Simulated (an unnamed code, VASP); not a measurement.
## Nb (bcc): VASP beside the unnamed code

Wanted: the spread between two codes on one cell, functional and k mesh. The cell is taken from a series of runs on this material, whose earlier steps may have relaxed, scaled, displaced or heated it; both programs get it as it stands.

Calculated with the unnamed code; plane waves, with VASP 6.6.1 beside it; PBE0.

## Step 1: The starting structure

The structure is cubic, space group Im-3m (No. 229). Conventional cell: a = 3.271 Å, b = 3.271 Å, c = 3.271 Å, α = 90.00°, β = 90.00°, γ = 90.00°. Nearest to Nb lie 8 Nb at 2.83 Å.

## Step 2: VASP: single point, PBE0

With cell and atoms fixed, the geometry can't cause a difference; cores, projectors, grids and the points listed under the comparison can.

Lines of VASP's logs that name or quote its potential files are left out.

The run reads the wave functions of an earlier VASP run, which isn't shown here.

INCAR reads:

```
SYSTEM = Nb
PREC = Accurate
ENCUT = 400
EDIFF = 1E-06
NELM = 100
ISMEAR = -1
SIGMA = 0.05
LREAL = .FALSE.
ALGO = Normal
LHFCALC = .TRUE.
AEXX = 0.25
GGA = PE
LASPH = .TRUE.
NBANDS = 12
PRECFOCK = Fast
LORBIT = 11
LWAVE = .FALSE.
LCHARG = .FALSE.
KPAR = 8
ISIF = 2
```

POSCAR reads:

```
Nb
1.0
   -1.6353933620      1.6353933620      1.6353933620
    1.6353933620     -1.6353933620      1.6353933620
    1.6353933620      1.6353933620     -1.6353933620
Nb
1
Direct
    0.0000000000      0.0000000000      0.0000000000
```

KPOINTS reads:

```
Automatic mesh
0
Gamma
10 10 10
0 0 0
```

The projector-augmented-wave data sets are Nb_sv (PBE family, release 64).

On the command line:

```sh
mpirun -np 8 vasp_std
```

Numbers of over 12 decimals in the logs are rounded to 6 here.

Output:

```text
[banner, memory and clock lines left out]
running    8 mpi-ranks, on    1 nodes
 distrk:  each k-point on    1 cores,    8 groups
 distr:  one band on    1 cores,    1 groups

 POSCAR found type information on POSCAR Nb
 POSCAR found :  1 types and       1 ions
|                                                                             |
|           W    W    AA    RRRRR   N    N  II  N    N   GGGG   !!!           |
|           W    W   A  A   R    R  NN   N  II  NN   N  G    G  !!!           |
|           W    W  A    A  R    R  N N  N  II  N N  N  G       !!!           |
|           W WW W  AAAAAA  RRRRR   N  N N  II  N  N N  G  GGG   !            |
|           WW  WW  A    A  R   R   N   NN  II  N   NN  G    G                |
|           W    W  A    A  R    R  N    N  II  N    N   GGGG   !!!           |
|                                                                             |
|     For optimal performance we recommend to set                             |
|       NCORE = 2 up to number-of-cores-per-socket                            |
|     NCORE specifies how many cores store one orbital (NPAR=cpu/NCORE).      |
|     This setting can greatly improve the performance of VASP for DFT.       |
|     The default, NCORE=1 might be grossly inefficient on modern             |
|     multi-core architectures or massively parallel machines. Do your        |
|     Unfortunately you need to use the default for GW and RPA                |
|     calculations (for HF NCORE is supported but not extensively tested      |
|     yet).                                                                   |
|                                                                             |

 LDA part: xc-table for (Slater+PW92), standard interpolation
 found WAVECAR, reading the header
 POSCAR, INCAR and KPOINTS ok, starting setup
 FFT: planning ... GRIDC
 FFT: planning ... GRID_SOFT
 FFT: planning ... GRID
 reading WAVECAR
 the WAVECAR file was read successfully
 initial charge from wavefunction
 entering main loop
       N       E                     dE             d eps       ncg     rms          rms(c)
DAV:   1    -0.128911239204E+02   -0.12891E+02   -0.22164E-01  1672   0.531E+00    0.156E+00
DAV:   2    -0.128948244410E+02   -0.37005E-02   -0.77114E-03  1392   0.110E+00    0.852E-01
DAV:   3    -0.128924971601E+02    0.23273E-02   -0.44285E-03  1748   0.813E-01    0.361E-01
DAV:   4    -0.128927391487E+02   -0.24199E-03   -0.10866E-03  1824   0.350E-01    0.158E-01
DAV:   5    -0.128930282028E+02   -0.28905E-03   -0.14817E-04  1784   0.102E-01    0.810E-02
DAV:   6    -0.128930458436E+02   -0.17641E-04   -0.17492E-05  1612   0.298E-02    0.465E-02
DAV:   7    -0.128930441696E+02    0.16741E-05   -0.20489E-06  1096   0.150E-02    0.276E-02
DAV:   8    -0.128930439541E+02    0.21543E-06   -0.59413E-07   676   0.105E-02
   1 F= -.12893044E+02 E0= -.12892562E+02  d E =-.964102E-03
```

Parts of OUTCAR (step 2):

```text
ion  position               nearest neighbor table
   1  0.000  0.000  0.000-

  LATTYP: Found a body centered cubic cell.
 ALAT       =     3.2707867240

 Subroutine GETGRP returns: Found 48 space group operations
 (whereof 48 operations were pure point group operations)

The static configuration has the point symmetry O_h .

 Found     47 irreducible k-points:

   k-points           NKPTS =     47   k-points in BZ     NKDIM =   1000   number of bands    NBANDS=     12

   dimension x,y,z NGX =    18 NGY =   18 NGZ =   18
   dimension x,y,z NGXF=    36 NGYF=   36 NGZF=   36

   ENCUT  =  400.0 eV  29.40 Ry    5.42 a.u.   4.62  4.62  4.62*2*pi/ulx,y,z

   NELECT =      13.0000    total number of electrons

 k-points in reciprocal lattice and weights: Automatic mesh
   0.00000000  0.00000000  0.00000000       0.001
   0.10000000  0.00000000  0.00000000       0.012
   0.20000000  0.00000000  0.00000000       0.012
   0.30000000  0.00000000  0.00000000       0.012
   0.40000000  0.00000000  0.00000000       0.012
   0.50000000  0.00000000  0.00000000       0.006
   0.10000000  0.10000000  0.00000000       0.024
   0.20000000  0.10000000  0.00000000       0.048
   0.30000000  0.10000000  0.00000000       0.048
[...]
0.50000000  0.50000000  0.40000000       0.012
   0.50000000  0.50000000  0.50000000       0.001

  exchange ACFDT corr.  =         0.00000000  see jH, gK, PRB 81, 115126

 average (electrostatic) potential at core
       1 -70.7236

 E-fermi :  11.5216

 k-point     1 :       0.0000    0.0000    0.0000
  band No.  band energies     occupation
      1     -47.1268      2.00000
      2     -20.8408      2.00000
      3     -20.8408      2.00000
      4     -20.8408      2.00000
      5       4.0698      2.00000
      6      12.4195      0.00000
      7      12.4195      0.00000
      8      12.4195      0.00000
      9      16.1029      0.00000
     10      16.1029      0.00000
    ...

 k-point     2 :       0.1000    0.0000    0.0000
  band No.  band energies     occupation
      1     -47.0978      2.00000
      2     -21.0161      2.00000
      3     -20.8921      2.00000
      4     -20.8421      2.00000
      5       4.5481      2.00000
      6      11.9629      0.00029
      7      12.2128      0.00000
      8      12.8722      0.00000
      9      15.6646      0.00000
     10      16.0816      0.00000
    ...

 k-point     3 :       0.2000    0.0000    0.0000
  band No.  band energies     occupation
    ...
      3     -21.0240      2.00000
      4     -20.8447      2.00000
      5       5.7420      2.00000
      6      10.6554      2.00000
      7      11.2945      1.97893
      8      14.1980      0.00000
      9      15.3236      0.00000
     10      16.1075      0.00000
     11      27.7601      0.00000
     12      29.5774      0.00000

  Total        0.2464532      0.2464532      0.2464532     -0.0000000      0.0000000     -0.0000000
  in kB       22.5693105     22.5693105     22.5693105     -0.0000000      0.0000000     -0.0000000
  external PRESSURE =      22.5693105 kB  Pullay stress =       0.0000000 kB

  energy-cutoff  :      400.00
  volume of cell :       17.50
      direct lattice vectors                 reciprocal lattice vectors
    -1.635393362  1.635393362  1.635393362     0.000000000  0.305736841  0.305736841
     1.635393362 -1.635393362  1.635393362     0.305736841  0.000000000  0.305736841
     1.635393362  1.635393362 -1.635393362     0.305736841  0.305736841  0.000000000

 POSITION                                       TOTAL-FORCE (eV/Angst)
 -----------------------------------------------------------------------------------
      0.00000      0.00000      0.00000        -0.000000     -0.000000     -0.000000
 -----------------------------------------------------------------------------------
    total drift:                               -0.000000     -0.000000      0.000000

  FREE ENERGIE OF THE ION-ELECTRON SYSTEM (eV)
  ---------------------------------------------------
  free  energy   TOTEN  =       -12.8930439541 eV

  energy  without entropy=      -12.8920798518  energy(sigma->0) =      -12.89256190

 total charge
# of ion       s       p       d       tot
------------------------------------------
    1        2.218   6.012   2.521  10.750

[... 3 further parts left out ...]
```

The run ends at a pressure of 2.26 GPa.

## Step 3: unnamed code: single point, PBE0

The unnamed code runs on its default PAW (the set named soft_2) files.

The same cell, functional, mesh and smearing now go to the unnamed code.

input.yaml reads:

```yaml
crystal:
  lattice:
    - [-1.635393362, 1.635393362, 1.635393362]
    - [1.635393362, -1.635393362, 1.635393362]
    - [1.635393362, 1.635393362, -1.635393362]
  atoms:
    - { symbol: Nb, position: [0.0, 0.0, 0.0] }
basis:
  ecutwfc: 420
  xc_grid: 2
hamiltonian:
  xc: pbe0
kpoints:
  mp_grid: { grid: [10, 10, 10] }
scf:
  occupations: { method: fermi_dirac, width: 0.05 }
  max_iter: 150
output:
  forces: true
  stress: true
checkpoint:
  write: "../Nb.pbe0.run"
  compress: false
  write_wavefunctions: false
  write_every: 100000
```

On the command line:

```sh
dft run input.yaml --threads 8 --pin off --max-ram 13189MiB --backend cpu --events-out ev --progress --plain --runs-dir out
```

Output:

```text
Warning: output.stress: scf.convergence.dr2_threshold = 1e-7 eV (the SCF's general default) is looser than the 1e-10 eV advised for a printed stress (1e-10 eV for each atom of the cell: 1). What an SCF threshold leaves in a stress goes as its square root, and in the free energy as the threshold itself, and one threshold admits the most on a small cell: [figures from the program's tests cut] Set scf.convergence.dr2_threshold to 1e-10 eV or tighter. The threshold is an SCF's pass mark: one that does not reach it within its budget of iterations ends unconverged, or closes short of it on a stop that the run arms, and scf.convergence.dr2_threshold's page says what that costs each kind of run
Warning: output.stress: scf.exx.energy_threshold = 1e-6 eV is looser than the 1e-8 eV advised for a stress under a hybrid functional (1e-8 eV for each atom of the cell: 1). Every SCF of the exchange loop can meet its threshold on dr2 while the loop round them stops early: no threshold on dr2 bounds what that leaves in the stress. Set scf.exx.energy_threshold to 1e-8 eV or tighter. The threshold is the loop's pass mark: a loop that does not reach it within its budget of cycles ends unconverged, and scf.exx.energy_threshold's page has the law
Engine: dft, aarch64-unknown-linux-gnu
Pseudopotentials: kind: paw
Pseudopotential: Nb, paw, valence charge 13, recommended cutoff 420 eV (normal), Nb.paw
Functional definition: PBE0
  parameter a = 0.25
  parameter kappa = 0.804
  parameter beta = 0.066725
  exchange = (1 - a)*pbe_x(kappa = kappa, mu = beta*pi^2/3) + a*exact_x
  correlation = pbe_c(beta = beta)
Crystal: 1 atoms, lattice volume = 17.496 Å³
Basis set: ecut = 420 eV, 321 PW (Γ), exchange–correlation on 40×40×40 points (8 copies of the dense FFT grid, shifted against one another)
Bands: 11, of which v1, the nominal top of the filled ones, is band 7 counted from 1 (6 counted from 0)
Symmetry: 48 space group operations
Space group: Im-3m (ITA 229), of the structure as read, at distance tolerance 2.6e-5 Å
k-points: 47 of 1000
Non-local potential: Nb, projectors of the file, l = 0: 3, l = 1: 2, l = 2: 2, l = 3: 1
PAW form: soft (Blöchl's): semilocal exchange-correlation on the pseudo side does not see the compensation charge
PAW frozen core: Nb, regenerated for the run's functional, and the local potential with it (the file was generated under x = pbe(κ = 0.804, μ = 0.219515), c = pbe(β = 0.066725))
PAW one-centre angular grid: Nb, 590 points (default); XC on 64 Gauss nodes
Initial density: superposition of atomic densities (neutral atoms: chi_scale 0, normalization atom), corrected by the library's trained network
Initial wavefunctions: pseudopotential atomic-orbital guess
Functional: x = pbe(κ = 0.804, μ = 0.219515), c = pbe(β = 0.066725), warm-up for x = 0.75 pbe(κ = 0.804, μ = 0.219515) + 0.25 exact, c = pbe(β = 0.066725)
SCF iter   1: F=—  HF=-4552.255229 eV  |F-HF|=—  |Δ(HF+E_count)|=         —  Δρ=4.46e-3  dr2=2.53e-3  ethr=1.77e-3  ⟨swp⟩=6.9  Hψ=2071  notcnv=0
preconditioner: auto → none  [metal: Δε(μ)=0.054 eV  Ē_g=7.835 eV  σ=0.050 eV  W_gap=0.25  n_scr=0 (ndim 8)  ℏωp=19.9 eV  f_vac=0.000  D(μ)=1.90/eV (n_scr^D=18)]
iter 2 solved again at ethr=1.41e-6 eV; its pass at ethr=1.95e-5 eV (dr2=1.83e-4 eV) is discarded
SCF iter   2: F=—  HF=-4552.254727 eV  |F-HF|=—  |Δ(HF+E_count)|=   5.03e-4  Δρ=1.58e-3  dr2=1.83e-4  ethr=1.41e-6  ⟨swp⟩=2.0  Hψ=2022  notcnv=0  defer=1
SCF iter   3: F=—  HF=-4552.254744 eV  |F-HF|=—  |Δ(HF+E_count)|=   1.77e-5  Δρ=5.52e-4  dr2=2.23e-5  ethr=1.40e-6  ⟨swp⟩=2.0  Hψ=835  notcnv=0  defer=1
SCF iter   4: F=—  HF=-4552.254748 eV  |F-HF|=—  |Δ(HF+E_count)|=   3.38e-6  Δρ=1.80e-5  dr2=1.25e-8  ethr=1.71e-7  ⟨swp⟩=2.0  Hψ=1669  notcnv=0
SCF iter   5: F=-4552.254748 eV  HF=-4552.254748 eV  |F-HF|=1.36e-10  |Δ(HF+E_count)|=   4.56e-9  Δρ=2.25e-6  dr2=2.65e-10  ethr=9.60e-11  ⟨swp⟩=3.1  Hψ=957  notcnv=0
SCF 1 converged in 5 iterations: F = -4552.254748 eV  dr2 = 2.65e-10
  greatest PAW one-centre occupation: 0.998 electrons in one spin orbital (limit 2), on the Nb atom at site 0 (counted from 0), in its partial waves of l = 0
Initial density: handed on by an earlier stage of this run
Initial wavefunctions: those handed on with the density
Functional: x = 0.75 pbe(κ = 0.804, μ = 0.219515) + 0.25 exact, c = pbe(β = 0.066725)
Frozen-core exchange: fock
iter 1 solved again at ethr=1.60e-4 eV; its pass at ethr=1.00e-1 eV (dr2=2.09e-2 eV) is discarded
SCF iter   1: F=—  HF=-4553.797216 eV  |F-HF|=—  |Δ(HF+E_count)|=         —  Δρ=1.03e-2  dr2=2.40e-2  ethr=1.60e-4  ⟨swp⟩=3.7  Hψ=2226  notcnv=0
preconditioner: auto → none  [insulator: Δε(μ)=0.170 eV  Ē_g=9.621 eV  σ=0.050 eV  W_gap=0.67  n_scr=0 (ndim 8)  ℏωp=19.9 eV  f_vac=0.000  D(μ)=0.37/eV (n_scr^D=0)]
SCF iter   2: F=—  HF=-4553.786919 eV  |F-HF|=—  |Δ(HF+E_count)|=   1.03e-2  Δρ=2.19e-3  dr2=2.27e-3  ethr=1.60e-4  ⟨swp⟩=3.0  Hψ=1173  notcnv=0
SCF iter   3: F=—  HF=-4553.786735 eV  |F-HF|=—  |Δ(HF+E_count)|=   1.84e-4  Δρ=9.07e-4  dr2=1.66e-3  ethr=4.77e-6  ⟨swp⟩=3.0  Hψ=1025  notcnv=0
[...]
SCF 2 converged in 6 iterations: F = -4553.786721 eV  dr2 = 3.20e-10
  greatest PAW one-centre occupation: 0.999 electrons in one spin orbital (limit 2), on the Nb atom at site 0 (counted from 0), in its partial waves of l = 0
hybrid outer 1: dexx = +9.870e-3 eV, tail = 3.65e-3 eV
Frozen-core exchange: fock
[...]
preconditioner: auto → none  [metal: Δε(μ)=0.105 eV  Ē_g=9.597 eV  σ=0.050 eV  W_gap=0.42  n_scr=0 (ndim 8)  ℏωp=19.9 eV  f_vac=0.000  D(μ)=0.22/eV (n_scr^D=0)]
[...]
SCF iter   5: F=-4553.797870 eV  HF=-4553.797870 eV  |F-HF|=1.54e-10  |Δ(HF+E_count)|=   8.97e-9  Δρ=2.05e-6  dr2=2.40e-10  ethr=1.74e-10  ⟨swp⟩=3.2  Hψ=1250  notcnv=0  defer=2
SCF 3 converged in 5 iterations: F = -4553.797870 eV  dr2 = 2.40e-10
  Residual-converged pass: ⟨swp⟩=2.9  Hψ=903  notcnv=0  max |occ|·‖R‖ = 2.4e-6 eV (tolerance 2.4e-6 eV)  dr2=2.51e-10  dr2_onsite=4.31e-11  max |Δocc| = 8.9e-12
hybrid outer 2: dexx = +3.838e-4 eV, tail = 5.61e-4 eV, Δε = 1.67e-1 eV (about 8.91e-2 eV left of the loop's levels)
Frozen-core exchange: fock
SCF iter   1: F=—  HF=-4553.798502 eV  |F-HF|=—  |Δ(HF+E_count)|=         —  Δρ=3.88e-4  dr2=1.70e-4  ethr=2.16e-5  ⟨swp⟩=2.4  Hψ=1051  notcnv=0
preconditioner: auto → none  [insulator: Δε(μ)=0.223 eV  Ē_g=9.595 eV  σ=0.050 eV  W_gap=0.78  n_scr=0 (ndim 8)  ℏωp=19.9 eV  f_vac=0.000  D(μ)=0.15/eV (n_scr^D=0)]
SCF iter   2: F=-4553.798822 eV  HF=-4553.798822 eV  |F-HF|=6.75e-7  |Δ(HF+E_count)|=   3.21e-4  Δρ=1.97e-4  dr2=1.20e-5  ethr=8.41e-8  ⟨swp⟩=2.8  Hψ=883  notcnv=0  defer=1
SCF 4 stopped early in 2 iterations: F = -4553.798822 eV  dr2 = 1.20e-5
hybrid outer 3: dexx = +4.446e-4 eV, tail = inf eV, Δε = 1.87e-1 eV (about 3.68e-2 eV left of the loop's levels)
Frozen-core exchange: fock
SCF iter   1: F=—  HF=-4553.798720 eV  |F-HF|=—  |Δ(HF+E_count)|=         —  Δρ=1.13e-4  dr2=5.40e-6  ethr=9.42e-7  ⟨swp⟩=3.0  Hψ=1081  notcnv=0
preconditioner: auto → none  [insulator: Δε(μ)=0.353 eV  Ē_g=9.595 eV  σ=0.050 eV  W_gap=0.94  n_scr=0 (ndim 8)  ℏωp=19.9 eV  f_vac=0.000  D(μ)=0.11/eV (n_scr^D=0)]
SCF iter   2: F=—  HF=-4553.798719 eV  |F-HF|=—  |Δ(HF+E_count)|=   1.74e-7  Δρ=4.16e-5  dr2=4.79e-6  ethr=5.12e-9  ⟨swp⟩=2.0  Hψ=828  notcnv=0
SCF iter   3: F=—  HF=-4553.798874 eV  |F-HF|=—  |Δ(HF+E_count)|=   1.55e-4  Δρ=1.01e-5  dr2=3.61e-8  ethr=4.02e-10  ⟨swp⟩=3.4  Hψ=1181  notcnv=0  defer=3
SCF iter   4: F=—  HF=-4553.798874 eV  |F-HF|=—  |Δ(HF+E_count)|=   2.20e-9  Δρ=5.97e-7  dr2=2.98e-8  ethr=4.84e-11  ⟨swp⟩=3.0  Hψ=969  notcnv=0  defer=1
SCF iter   5: F=-4553.798875 eV  HF=-4553.798875 eV  |F-HF|=2.55e-11  |Δ(HF+E_count)|=   2.78e-7  Δρ=1.36e-6  dr2=6.54e-10  ethr=1.00e-12  ⟨swp⟩=4.1  Hψ=1237  notcnv=0
SCF 5 converged in 5 iterations: F = -4553.798875 eV  dr2 = 6.54e-10
  Residual-converged pass: ⟨swp⟩=1.7  Hψ=571  notcnv=0  max |occ|·‖R‖ = 2.4e-6 eV (tolerance 2.4e-6 eV)  dr2=6.54e-10  dr2_onsite=4.11e-11  max |Δocc| = 6.5e-14
hybrid outer 4: dexx = +1.855e-6 eV, tail = inf eV, Δε = 5.29e-2 eV (about 7.63e-3 eV left of the loop's levels)
Frozen-core exchange: fock
SCF iter   1: F=—  HF=-4553.798875 eV  |F-HF|=—  |Δ(HF+E_count)|=         —  Δρ=1.58e-6  dr2=1.74e-10  ethr=1.03e-9  ⟨swp⟩=5.0  Hψ=1260  notcnv=0
preconditioner: auto → none  [insulator: Δε(μ)=0.355 eV  Ē_g=9.595 eV  σ=0.050 eV  W_gap=0.94  n_scr=0 (ndim 8)  ℏωp=19.9 eV  f_vac=0.000  D(μ)=0.11/eV (n_scr^D=0)]
SCF iter   2: F=-4553.798875 eV  HF=-4553.798875 eV  |F-HF|=0.00e0  |Δ(HF+E_count)|=  2.09e-11  Δρ=2.10e-7  dr2=1.55e-11  ethr=1.22e-12  ⟨swp⟩=2.2  Hψ=839  notcnv=0
SCF 6 converged in 2 iterations: F = -4553.798875 eV  dr2 = 1.55e-11
  Residual-converged pass: ⟨swp⟩=2.0  Hψ=765  notcnv=0  max |occ|·‖R‖ = 2.4e-6 eV (tolerance 2.4e-6 eV)  dr2=1.55e-11  dr2_onsite=1.55e-12  max |Δocc| = 2.9e-14
hybrid outer 5: dexx = +8.586e-11 eV, tail = 3.45e-11 eV, Δε = 1.08e-4 eV (about 2.58e-5 eV left of the loop's levels), ΔF = 1.70e-31 eV/Å (tail 4.06e-32)
hybrid SCF converged: 5 outer / 20 inner (+5 warm-up), last move |dexx| = 8.59e-11 eV, tail = 3.45e-11 eV
Stability not checked: this state was not tested for a lower state beside it, because the functional holds exact exchange (a hybrid, or Hartree-Fock), whose exchange loop this test does not read (fock_operator; see scf.lower_state_search)
Free energy (F): -4553.798875 eV
Frozen-core exchange: fock
Harris-Foulkes:  -4553.798875 eV  (|F-HF|=0.00e0)
Internal energy: -4553.797422 eV  (E = F + TS)
E sigma→0 (E₀):  -4553.798148 eV
Entropy (-TS):   -0.001453 eV (-1.453 meV/atom)
Fermi energy:    18.298640 eV
--- Per-component energies (eV) ---
  E_band       = -89.557091
  E_kinetic    = 395.521073
  E_local      = -671.222786  (includes V_loc(G=0)·N_el)
  E_nonlocal   = 118.378116
  E_hartree    = 208.292171
  E_xc         = -136.100817
  E_vxc        = -164.980377  (∫ρ·V_xc dr)
  E_exx        = -41.400159  (= α·E_x^exact, valence–valence)
  E_paw        = -3073.020885  (= ΣΔE_a)
  E_vpaw       = -101.037155  (= ΣTr[D̂ρ^β])
  E_aug_tail   = 0.000007  (compensation charges beyond the density's cutoff)
  E_ewald      = -1353.836436
  E_core_change = -0.407707  (= ΣΔE_core)
  E_smearing   = -0.001453  (= −TS)
  E_closure    = 0.000000  (closes the sum)
  Σ components = -4553.798875   (vs F -4553.798875, Δ=0.00e0)
--- Forces (eV/Å), atoms counted from 1 ---
  atom   1  Nb    -0.00000000    -0.00000000     0.00000000
  max |Σ_I F_I| component: 1.81e-31 eV/Å
--- Stress (GPa, compression-positive) ---
        3.339869      -0.000000       0.000000
       -0.000000       3.339869       0.000000
        0.000000       0.000000       3.339869
  P = ⅓ Tr σ = 3.3399 GPa (33.399 kbar)
--- Band table (eV; the first three rows and the last of 47) ---
  k-point 0: bands = ["-40.2957", "-14.0191", "-14.0191", "-14.0191", "10.8947", "19.2281", "19.2281", "19.2281", "22.8939"]
  k-point 1: bands = ["-40.2665", "-14.1955", "-14.0713", "-14.0211", "11.3699", "18.7246", "18.9846", "19.6632", "22.4520"]
  k-point 2: bands = ["-40.1895", "-14.6401", "-14.2037", "-14.0237", "12.5599", "17.4473", "18.1172", "20.9815", "22.1112"]
  k-point 46: bands = ["-39.7681", "-15.1384", "-15.1384", "-15.1384", "13.3701", "13.3701", "25.3804", "25.3804", "25.3804"]
  guard bands above this table: 2 of the run's 11 bands. The solve was not asked for them (output.publish_guard_bands: true or output.eigenvalues: true publishes all)
```

It took 10 s on 8 threads of Arm Neoverse V2, shared host.

The run ends at a pressure of 3.34 GPa.

## Step 4: Comparison

Known differences besides the potentials themselves: exact exchange at q = 0 is treated differently, which shows on coarse meshes; VASP keeps PBE cores, the unnamed code makes them for the functional; the cutoff is 420 eV in the unnamed code and 400 eV in VASP; VASP takes a coarser grid for exact exchange (PRECFOCK = Fast). Total energies have different zeros and are not compared.

Compared:

```csv
quantity,unnamed code,VASP,difference
pressure (GPa),3.34,2.26,+1.08
```

## Step 5: Results

* difference in pressure (single point, PBE0): 1.1 GPa

**Reading.** The difference in pressure is 1.1 GPa (single point, PBE0), beyond the 1 GPa picked in this series as the mark of a large difference. What causes the difference of the single point, PBE0 pair stays open here. How closely two codes agree says nothing of how well the functional describes the real material.

[Lines on the potential files, build, host, timing and source positions are cut from VASP's logs without a mark.]

[Logs are printed without paths, hosts, clocks, repeated set-up lines and the standing remarks that a program may print on its own settings, such as how far it seeks lower states.]

[Hosts, paths, dates, database ids (printed as entryN), source tags and the programs' standing remarks are cut or masked in the printed files.]

[VASP runs that did not converge can be left out without a line of their own.]
